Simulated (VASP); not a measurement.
Here is a VASP 6.6.1 calculation.

Contents of INCAR:

```
  ALGO = Normal
  EDIFF = 1E-8
  ENCUT = 520
  GGA = PS
  ISIF = 2
  ISMEAR = -1
  LASPH = T
  LCHARG = F
  LEFG = T
  LREAL = F
  LWAVE = F
  NBANDS = 20
  NELM = 80
  PREC = Accurate
  SIGMA = 0.05
```

KPOINTS

```
k-points
0
Gamma
  11 11 11
```

The input POSCAR:

```
Y2C
1.0
    1.8362695935      1.0601707441      6.0667985101
   -1.8362695935      1.0601707441      6.0667985101
    0.0000000000     -2.1203414882      6.0667985101
Y C
2 1
Direct
    0.2579300000      0.2579300000      0.2579300000
    0.7420700000      0.7420700000      0.7420700000
    0.0000000000      0.0000000000      0.0000000000
```

Potentials or basis: VASP PAW PBE potentials, release 64 (Y_sv, C).

Run with:

```console
$ cat potpaw_PBE.64/Y_sv/POTCAR potpaw_PBE.64/C/POTCAR > POTCAR
$ mpirun -np 1 vasp_std > vasp.out
```

(1) What does it give for the pressure?

(2) Estimate the largest force.

(3) What does it give for the band gap on the k mesh?

Results:

(1) -5.7 GPa.

(2) 0.808 eV/Å.

(3) zero (bands 13 and 14 overlap by 0.27 eV).

Caveat: the cell stands under tension; without QUAD_EFG the Cq values of the log hold for a quadrupole moment of 1 mb, not for the nuclei; the PAW data sets were made with another functional, which shifts forces and pressure a little.

Cost: the VASP run behind this (3 atoms in its input) took 15 min (wall time) on one MPI rank of AMD EPYC 7R43 (Zen 3). The host was shared, so the time is rough.
